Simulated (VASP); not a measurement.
# Si (Fd-3m) in VASP: further runs

Si is run at these levels: r2SCAN, HSE06; tasks: single point.

Program: VASP 6.6.1. These are calculated values, not measurements. Logs are shortened: lines on timing, memory, paths and dates and some standing lists are left out, and cuts for length are marked.

**1. The cell of the first run**

Symmetry: Fd-3m, No. 227, cubic system. Conventional cell: a = 5.444 Å, b = 5.444 Å, c = 5.444 Å, α = 90.00°, β = 90.00°, γ = 90.00°. Si (site symmetry -43m) has 4 Si at 2.36 Å within 3.1 Å.

**2. Single point, r2SCAN**

POSCAR reads:

```
Si
1.0
    0.0000000000      2.7221197381      2.7221197381
    2.7221197381      0.0000000000      2.7221197381
    2.7221197381      2.7221197381      0.0000000000
Si
2
Direct
    0.2500000000      0.2500000000      0.2500000000
    0.0000000000      0.0000000000      0.0000000000
```

INCAR.step1 reads:

```
PREC     = Accurate       # precision mode
ENCUT    = 550            # plane-wave cutoff, eV
ISMEAR   = 0              # smearing method
SIGMA    = 0.01           # smearing width, eV
LREAL    = F              # projectors in reciprocal space
LASPH    = T              # aspherical terms in the spheres
NELM     = 120            # most SCF steps
NBANDS   = 11             # bands
GGA      = PE             # functional
ALGO     = Normal         # electronic algorithm
EDIFF    = 1E-5           # SCF threshold, eV
LWAVE    = T              # write WAVECAR
LCHARG   = F              # write CHGCAR
GGA_COMPAT= F
```

INCAR.step2 reads:

```
PREC     = Accurate       # precision mode
ENCUT    = 550            # plane-wave cutoff, eV
EDIFF    = 1E-6           # SCF threshold, eV
ISMEAR   = 0              # smearing method
SIGMA    = 0.01           # smearing width, eV
LREAL    = F              # projectors in reciprocal space
LASPH    = T              # aspherical terms in the spheres
NELM     = 120            # most SCF steps
ALGO     = Normal         # electronic algorithm
ISIF     = 2              # what is computed and relaxed
LWAVE    = F              # write WAVECAR
LCHARG   = F              # write CHGCAR
METAGGA  = R2SCAN         # meta-GGA
LMIXTAU  = T            
NBANDS   = 11             # bands
ISTART   = 1            
GGA_COMPAT= F
```

KPOINTS reads:

```
regular mesh
0
Gamma
  2 2 2
```

Potentials or basis: VASP PAW PBE potentials, release 64 (Si).

The run is started by

```bash
> cat potpaw_PBE.64/Si/POTCAR > POTCAR
> cp INCAR.step1 INCAR
> mpirun -np 1 vasp_std > vasp.out
> cp INCAR.step2 INCAR
> mpirun -np 1 vasp_std > vasp.out
```

OUTCAR:

```text
PREC = Accurate
   ENCUT = 550
   EDIFF = 1E-6
   ISMEAR = 0
   LREAL = F
   LASPH = T
   NELM = 120
   ISIF = 2
   METAGGA = R2SCAN
   ISTART = 1

 ion  position               nearest neighbor table
   1  0.250  0.250  0.250-   2 2.36   2 2.36   2 2.36   2 2.36
   2  0.000  0.000  0.000-   1 2.36   1 2.36   1 2.36   1 2.36

  LATTYP: Found a face centered cubic cell.
 ALAT       =     5.4442394762

  Lattice vectors:

 A1 = (   0.0000000000,   2.7221197381,   2.7221197381)
 A2 = (   2.7221197381,   0.0000000000,   2.7221197381)
 A3 = (   2.7221197381,   2.7221197381,   0.0000000000)

Analysis of symmetry for initial positions (statically):
=====================================================================
 Subroutine PRICEL returns:
 Original cell was already a primitive cell.

 Routine SETGRP: Setting up the symmetry group for a
 face centered cubic supercell.

 Subroutine GETGRP returns: Found 48 space group operations
 (whereof 24 operations were pure point group operations)
 out of a pool of 48 trial point group operations.

The static configuration has the point symmetry T_d .
 The point group associated with its full space group is O_h .

Analysis of symmetry for dynamics (positions and initial velocities):
=====================================================================
 Subroutine PRICEL returns:
 Original cell was already a primitive cell.

 Routine SETGRP: Setting up the symmetry group for a
 face centered cubic supercell.

 Subroutine GETGRP returns: Found 48 space group operations
 (whereof 24 operations were pure point group operations)
 out of a pool of 48 trial point group operations.

The dynamic configuration has the point symmetry T_d .
 The point group associated with its full space group is O_h .

 Subroutine INISYM returns: Found 48 space group operations
 (whereof 24 operations are pure point group operations),
 and found     1 'primitive' translations

----------------------------------------------------------------------------------------

                                     Primitive cell

  volume of cell :      40.3415

  direct lattice vectors                    reciprocal lattice vectors
     0.000000000  2.722119738  2.722119738    -0.183680384  0.183680384  0.183680384
     2.722119738  0.000000000  2.722119738     0.183680384 -0.183680384  0.183680384
     2.722119738  2.722119738  0.000000000     0.183680384  0.183680384 -0.183680384

  length of vectors
     3.849658652  3.849658652  3.849658652     0.318143758  0.318143758  0.318143758

  position of ions in fractional coordinates (direct lattice)
     0.250000000  0.250000000  0.250000000
     0.000000000  0.000000000  0.000000000

  ion indices of the primitive-cell ions
   primitive index   ion index
                 1           1
                 2           2

----------------------------------------------------------------------------------------

 KPOINTS: regular mesh

Automatic generation of k-mesh.
 Grid dimensions read from file:
 generate k-points for:    2    2    2

 Generating k-lattice:

  Cartesian coordinates                     Fractional coordinates (reciprocal lattice)
    -0.091840192  0.091840192  0.091840192     0.500000000  0.000000000  0.000000000
     0.091840192 -0.091840192  0.091840192     0.000000000  0.500000000  0.000000000
     0.091840192  0.091840192 -0.091840192     0.000000000  0.000000000  0.500000000

  Length of vectors
     0.159071879  0.159071879  0.159071879

  Shift w.r.t. Gamma in fractional coordinates (k-lattice)
     0.000000000  0.000000000  0.000000000

 Subroutine IBZKPT returns following result:
 ===========================================

 Found      3 irreducible k-points:

 Following reciprocal coordinates:
            Coordinates               Weight
  0.000000  0.000000  0.000000      1.000000
  0.500000  0.000000  0.000000      4.000000
  0.500000  0.500000  0.000000      3.000000
   k-points           NKPTS =      3   k-points in BZ     NKDIM =      3   number of bands    NBANDS=     11
   number of dos      NEDOS =    301   number of ions     NIONS =      2
   total plane-waves  NPLWV =  27000
   dimension x,y,z NGX =    30 NGY =   30 NGZ =   30
   dimension x,y,z NGXF=    60 NGYF=   60 NGZF=   60
   ions per type =               2
   NGX,Y,Z   is equivalent  to a cutoff of  12.96, 12.96, 12.96 a.u.
   NGXF,Y,Z  is equivalent  to a cutoff of  25.91, 25.91, 25.91 a.u.
 SYSTEM =  unknown system
   PREC   = accura    normal or accurate (medium, high low for compatibility)
   ISTART =      1    job   : 0-new  1-cont  2-samecut
   ICHARG =      0    charge: 1-file 2-atom 10-const
   ISPIN  =      1    spin polarized calculation?
   LNONCOLLINEAR =      F non collinear calculations
   LSORBIT =      F    spin-orbit coupling
   LASPH  =      T    aspherical Exc in radial PAW
   ENCUT  =  550.0 eV  40.42 Ry    6.36 a.u.   7.36  7.36  7.36*2*pi/ulx,y,z
   NELM   =    120;   NELMIN=  2; NELMDL=  0     # of ELM steps
   EDIFF  = 0.1E-05   stopping-criterion for ELM
   LREAL  =      F    real-space projection
   EDIFFG = 0.1E-04   stopping-criterion for IOM
   NSW    =      0    number of steps for IOM
   IBRION =     -1    ionic relax: 0-MD 1-quasi-New 2-CG
   NFREE  =      0    steps in history (QN), initial steepest desc. (CG)
   ISIF   =      2    stress and relaxation
   ISYM   =      2    0-nonsym 1-usesym 2-fastsym
   POTIM  = 0.5000    time-step for ionic-motion
   TEBEG  =    0.0;   TEEND  =   0.0 temperature during run
   PSTRESS=    0.0 pullay stress
   NELECT =       8.0000    total number of electrons
   NUPDOWN=      -1.0000    fix difference up-down
   EMIN   =  10.00;   EMAX   =-10.00  energy-range for DOS
   EFERMI =   0.00;   METHOD = LEGACY
   ISMEAR =     0;   SIGMA  =   0.01  broadening in eV -4-tet -1-fermi 0-gaus
   EFERMI_NEDOS =   21; number of points for ismear=-14 and -15
   IALGO  =     38    algorithm
   IMIX   =      4    mixing-type and parameters
     AMIX     =   0.40;   BMIX     =  1.00
     AMIX_MAG =   1.60;   BMIX_MAG =  1.00
  volume/ion in A,a.u.               =      20.17       136.12
  Fermi-wavevector in a.u.,A,eV,Ry     =   0.954672  1.804069 12.400336  0.911399
  Thomas-Fermi vector in A             =   2.083440
   LORBIT       =      0    0 simple, 1 ext, 2 COOP (PROOUT), +10 PAW based schemes
   METAGGA = R2SCAN    functional components
   LHFCALC =     F    Hartree Fock is set to
   AEXX    =    0.0000 exact exchange contribution
   IVDW    =     0    specifies the selected vdW correction
   LEPSILON=     F    determine dielectric tensor
   LRPA    =     F    only Hartree local field effects (RPA)
 non-spin polarized calculation
 Gauss-broadening in eV      SIGMA  =   0.01
  energy-cutoff  :      550.00
  volume of cell :       40.34
 maximum number of plane-waves:      1243
 NGX is ok and might be reduce to    30
   NGX = 15   NGY = 15   NGZ = 15

 number of electron       8.0000001 magnetization

 Free energy of the ion-electron system (eV)
  ---------------------------------------------------
  ext. energy  EPLUGINS =         0.00000000
  ---------------------------------------------------
  free energy    TOTEN  =       -14.99671081 eV

  energy without entropy =      -14.99671081  energy(sigma->0) =      -14.99671081

 E-fermi :   5.9837     XC(G=0):  -9.6597

 val. band max:        5.9253930994   @ k =   0.0000   0.0000   0.0000
 cond. band min:       6.7364873764   @ k =   0.5000   0.5000   0.0000
 fundamental gap:      0.8110942771
 Fermi energy:         5.9836990156

 k-point     1 :       0.0000    0.0000    0.0000
  band No.  band energies     occupation
      1      -6.5442      2.00000
      2       5.9254      2.00000
      3       5.9254      2.00000
      4       5.9254      2.00000
      5       8.6281      0.00000
      6       8.6281      0.00000
      7       8.6281      0.00000
      8       9.8873      0.00000
      9      13.9046      0.00000
     10      13.9046      0.00000
     11      14.3294      0.00000

 k-point     2 :       0.5000    0.0000    0.0000
  band No.  band energies     occupation
      1      -4.0965      2.00000
      2      -1.3346      2.00000
      3       4.6520      2.00000
      4       4.6520      2.00000
      5       7.7524      0.00000
      6       9.4214      0.00000
      7       9.4214      0.00000
      8      14.0156      0.00000
      9      16.9828      0.00000
     10      16.9828      0.00000
     11      17.8640      0.00000

 k-point     3 :       0.5000    0.5000    0.0000
  band No.  band energies     occupation
      1      -2.1944      2.00000
      2      -2.1944      2.00000
      3       2.9062      2.00000
      4       2.9062      2.00000
      5       6.7365      0.00000
      6       6.7365      0.00000
      7      16.7441      0.00000
      8      16.7441      0.00000
      9      17.4664      0.00000
     10      17.4664      0.00000
     11      18.9795      0.00000

------------------------ aborting loop because EDIFF is reached ----------------------------------------

  FORCE on cell =-STRESS in cart. coord.  units (eV):
  Direction    XX          YY          ZZ          XY          YZ          ZX
  --------------------------------------------------------------------------------------
  -------------------------------------------------------------------------------------
  Total        1.8669600      1.8669600      1.8669600      0.0000000      0.0000000     -0.0000000
  in kB       74.1470565     74.1470565     74.1470565      0.0000000      0.0000000     -0.0000000
  external PRESSURE =      74.1470565 kB  Pullay stress =       0.0000000 kB

 VOLUME and BASIS-vectors are now :
 -----------------------------------------------------------------------------
  energy-cutoff  :      550.00
  volume of cell :       40.34
      direct lattice vectors                 reciprocal lattice vectors
     0.000000000  2.722119738  2.722119738    -0.183680384  0.183680384  0.183680384
     2.722119738  0.000000000  2.722119738     0.183680384 -0.183680384  0.183680384
     2.722119738  2.722119738  0.000000000     0.183680384  0.183680384 -0.183680384

 POSITION                                       TOTAL-FORCE (eV/Angst)
 -----------------------------------------------------------------------------------
      1.36106      1.36106      1.36106        -0.000000      0.000000     -0.000000
      0.00000      0.00000      0.00000         0.000000     -0.000000      0.000000
 -----------------------------------------------------------------------------------
    total drift:                               -0.000000     -0.000000     -0.000000

  FREE ENERGIE OF THE ION-ELECTRON SYSTEM (eV)
  ---------------------------------------------------
  free  energy   TOTEN  =       -14.9967108074 eV

  energy  without entropy=      -14.9967108074  energy(sigma->0) =      -14.99671081
```

It took 14 s on 1 thread of Intel Xeon 8481C, shared host; peak memory 0.16 GiB.

What came out:

```yaml
Free_energy: -14.9967 eV
Pressure: 7.4 GPa
Band_gap_on_the_k_mesh: 0.81 eV (least direct gap 2.70 eV)
```

Caveat: the k points lie up to 1.00 Å⁻¹ apart, too coarse for converged energies, forces and pressures; the PAW data sets were made with another functional, which shifts forces and pressure a little. A k mesh can miss the band edges.

**3. Single point, HSE06**

POSCAR is that of step 2.

INCAR.step1 reads:

```
SYSTEM = Si
  PREC = Accurate
  ENCUT = 400
  EDIFF = 1E-5
  ISMEAR = 0
  SIGMA = 0.01
  LREAL = .FALSE.
  LASPH = .TRUE.
  NELM = 120
  ALGO = Normal
  ISIF = 2
  LWAVE = .TRUE.
  LCHARG = .FALSE.
  GGA = PE
  NBANDS = 11
  GGA_COMPAT = .FALSE.
```

INCAR.step2 reads:

```
SYSTEM = Si
  PREC = Accurate
  ENCUT = 400
  EDIFF = 1E-6
  ISMEAR = 0
  SIGMA = 0.01
  LREAL = .FALSE.
  LASPH = .TRUE.
  NELM = 120
  ALGO = Normal
  ISIF = 2
  LWAVE = .FALSE.
  LCHARG = .FALSE.
  GGA = PE
  LHFCALC = .TRUE.
  HFSCREEN = 0.2079
  PRECFOCK = Normal
  ISTART = 1
  NBANDS = 11
  GGA_COMPAT = .FALSE.
```

KPOINTS reads:

```
Automatic mesh
0
G
  4 4 4
  0 0 0
```

Potentials or basis: VASP PAW PBE potentials, release 64 (Si).

The run is started by

```bash
> cat potpaw_PBE.64/Si/POTCAR > POTCAR
> cp INCAR.step1 INCAR
> mpirun -np 1 vasp_std > vasp.out
> cp INCAR.step2 INCAR
> mpirun -np 1 vasp_std > vasp.out
```

Wall time 72 s (1 thread of Intel Xeon 8481C, shared host); peak memory 0.24 GiB.

The run converged. Its results:

```
Free energy            : -12.3836 eV
Pressure               : 0.0 GPa
Band gap on the k mesh : 1.34 eV (least direct gap 3.35 eV)
```

Levels at points of the mesh, in eV from the valence-band top:
```csv
k point,band 2,band 3,band 4,band 5,band 6,band 7
"(0.00, 0.00, 0.00)",0.00,0.00,0.00,3.35,3.35,3.35
"(0.50, 0.00, 0.00)",-7.65,-1.30,-1.30,2.26,4.16,4.16
"(0.50, 0.50, 0.00)",-8.61,-3.11,-3.11,1.34,1.34,11.44
```

Caveat: the k points lie up to 0.50 Å⁻¹ apart; the PAW data sets were made with another functional, which shifts forces and pressure a little. A k mesh can miss the band edges.

**4. Single point, r2SCAN**

POSCAR is that of step 3.

INCAR.step1 reads:

```
SYSTEM = Si
ALGO = Normal ; EDIFF = 1E-5
ENCUT = 550 ; GGA = PE
GGA_COMPAT = .FALSE. ; ISMEAR = 0
ISYM = 0 ; LASPH = .TRUE.
LCHARG = .FALSE. ; LREAL = .FALSE.
LWAVE = .TRUE. ; NBANDS = 11
NELM = 120 ; PREC = Accurate
SIGMA = 0.01
```

INCAR.step2 reads:

```
SYSTEM = Si
ALGO = Normal ; EDIFF = 1E-6
ENCUT = 550 ; GGA_COMPAT = .FALSE.
ISIF = 2 ; ISMEAR = 0
ISTART = 1 ; ISYM = 0
LASPH = .TRUE. ; LCHARG = .FALSE.
LMIXTAU = .TRUE. ; LREAL = .FALSE.
LWAVE = .FALSE. ; METAGGA = R2SCAN
NBANDS = 11 ; NELM = 120
PREC = Accurate ; SIGMA = 0.01
```

KPOINTS reads:

```
k-points
0
G
  8 8 1
  0 0 0
```

Potentials or basis: VASP PAW PBE potentials, release 64 (Si).

The run is started by

```bash
> cat potpaw_PBE.64/Si/POTCAR > POTCAR
> cp INCAR.step1 INCAR
> mpirun -np 1 vasp_std > vasp.out
> cp INCAR.step2 INCAR
> mpirun -np 1 vasp_std > vasp.out
```

OUTCAR:

```text
SYSTEM = Si
   EDIFF = 1E-6
   ENCUT = 550
   ISIF = 2
   ISMEAR = 0
   ISTART = 1
   ISYM = 0
   LASPH = .TRUE.
   LREAL = .FALSE.
   METAGGA = R2SCAN
   NELM = 120
   PREC = Accurate

 ion  position               nearest neighbor table
   1  0.250  0.250  0.250-   2 2.36   2 2.36   2 2.36   2 2.36
   2  0.000  0.000  0.000-   1 2.36   1 2.36   1 2.36   1 2.36

IMPORTANT INFORMATION: All symmetrisations will be switched off!
NOSYMM: (Re-)initialisation of all symmetry stuff for point group C_1.

----------------------------------------------------------------------------------------

                                     Primitive cell

  volume of cell :      40.3415

  direct lattice vectors                    reciprocal lattice vectors
     0.000000000  2.722119738  2.722119738    -0.183680384  0.183680384  0.183680384
     2.722119738  0.000000000  2.722119738     0.183680384 -0.183680384  0.183680384
     2.722119738  2.722119738  0.000000000     0.183680384  0.183680384 -0.183680384

  length of vectors
     3.849658652  3.849658652  3.849658652     0.318143758  0.318143758  0.318143758

  position of ions in fractional coordinates (direct lattice)
[... 162 lines left out ...]
      4       5.9094      2.00000
      5       8.4784      0.00000
      6       8.5708      0.00000
      7       8.6760      0.00000
      8       9.7779      0.00000
      9      13.8053      0.00000
     10      13.9918      0.00000
     11      14.2978      0.00000
[... 309 lines left out ...]
 k-point    24 :       0.2500    0.3750    0.0000
  band No.  band energies     occupation
      1      -4.7392      2.00000
      2       0.7550      2.00000
      3       3.0464      2.00000
      4       3.4094      2.00000
      5       7.4884      0.00000
      6       8.9820      0.00000
      7      12.2703      0.00000
      8      12.4030      0.00000
      9      16.2274      0.00000
     10      16.7618      0.00000
     11      18.1454      0.00000

 [... further k-points ...]

------------------------ aborting loop because EDIFF is reached ----------------------------------------

  FORCE on cell =-STRESS in cart. coord.  units (eV):
  Direction    XX          YY          ZZ          XY          YZ          ZX
  --------------------------------------------------------------------------------------
  -------------------------------------------------------------------------------------
  Total        2.2363726      2.2363727      1.5135096      2.1299083     -0.0000131     -0.0000126
  in kB       88.8184262     88.8184315     60.1096334     84.5901531     -0.0005201     -0.0005013
  external PRESSURE =      79.2488304 kB  Pullay stress =       0.0000000 kB

 VOLUME and BASIS-vectors are now :
 -----------------------------------------------------------------------------
  energy-cutoff  :      550.00
  volume of cell :       40.34
      direct lattice vectors                 reciprocal lattice vectors
     0.000000000  2.722119738  2.722119738    -0.183680384  0.183680384  0.183680384
     2.722119738  0.000000000  2.722119738     0.183680384 -0.183680384  0.183680384
     2.722119738  2.722119738  0.000000000     0.183680384  0.183680384 -0.183680384

 POSITION                                       TOTAL-FORCE (eV/Angst)
 -----------------------------------------------------------------------------------
      1.36106      1.36106      1.36106         0.000001      0.000001     -0.334680
      0.00000      0.00000      0.00000        -0.000001     -0.000001      0.334680
 -----------------------------------------------------------------------------------
    total drift:                                0.000000      0.000000      0.000000

  FREE ENERGIE OF THE ION-ELECTRON SYSTEM (eV)
  ---------------------------------------------------
  free  energy   TOTEN  =       -14.7433339814 eV

  energy  without entropy=      -14.7433339814  energy(sigma->0) =      -14.74333398
```

Run time: 38 s. Hardware: 1 thread of Intel Xeon 8481C, shared host; peak memory 0.17 GiB.

The run converged, but its numbers aren't listed here, since they failed a check.

Caveat: the k points lie up to 1.63 Å⁻¹ apart, too coarse for converged energies, forces and pressures; the PAW data sets were made with another functional, which shifts forces and pressure a little.
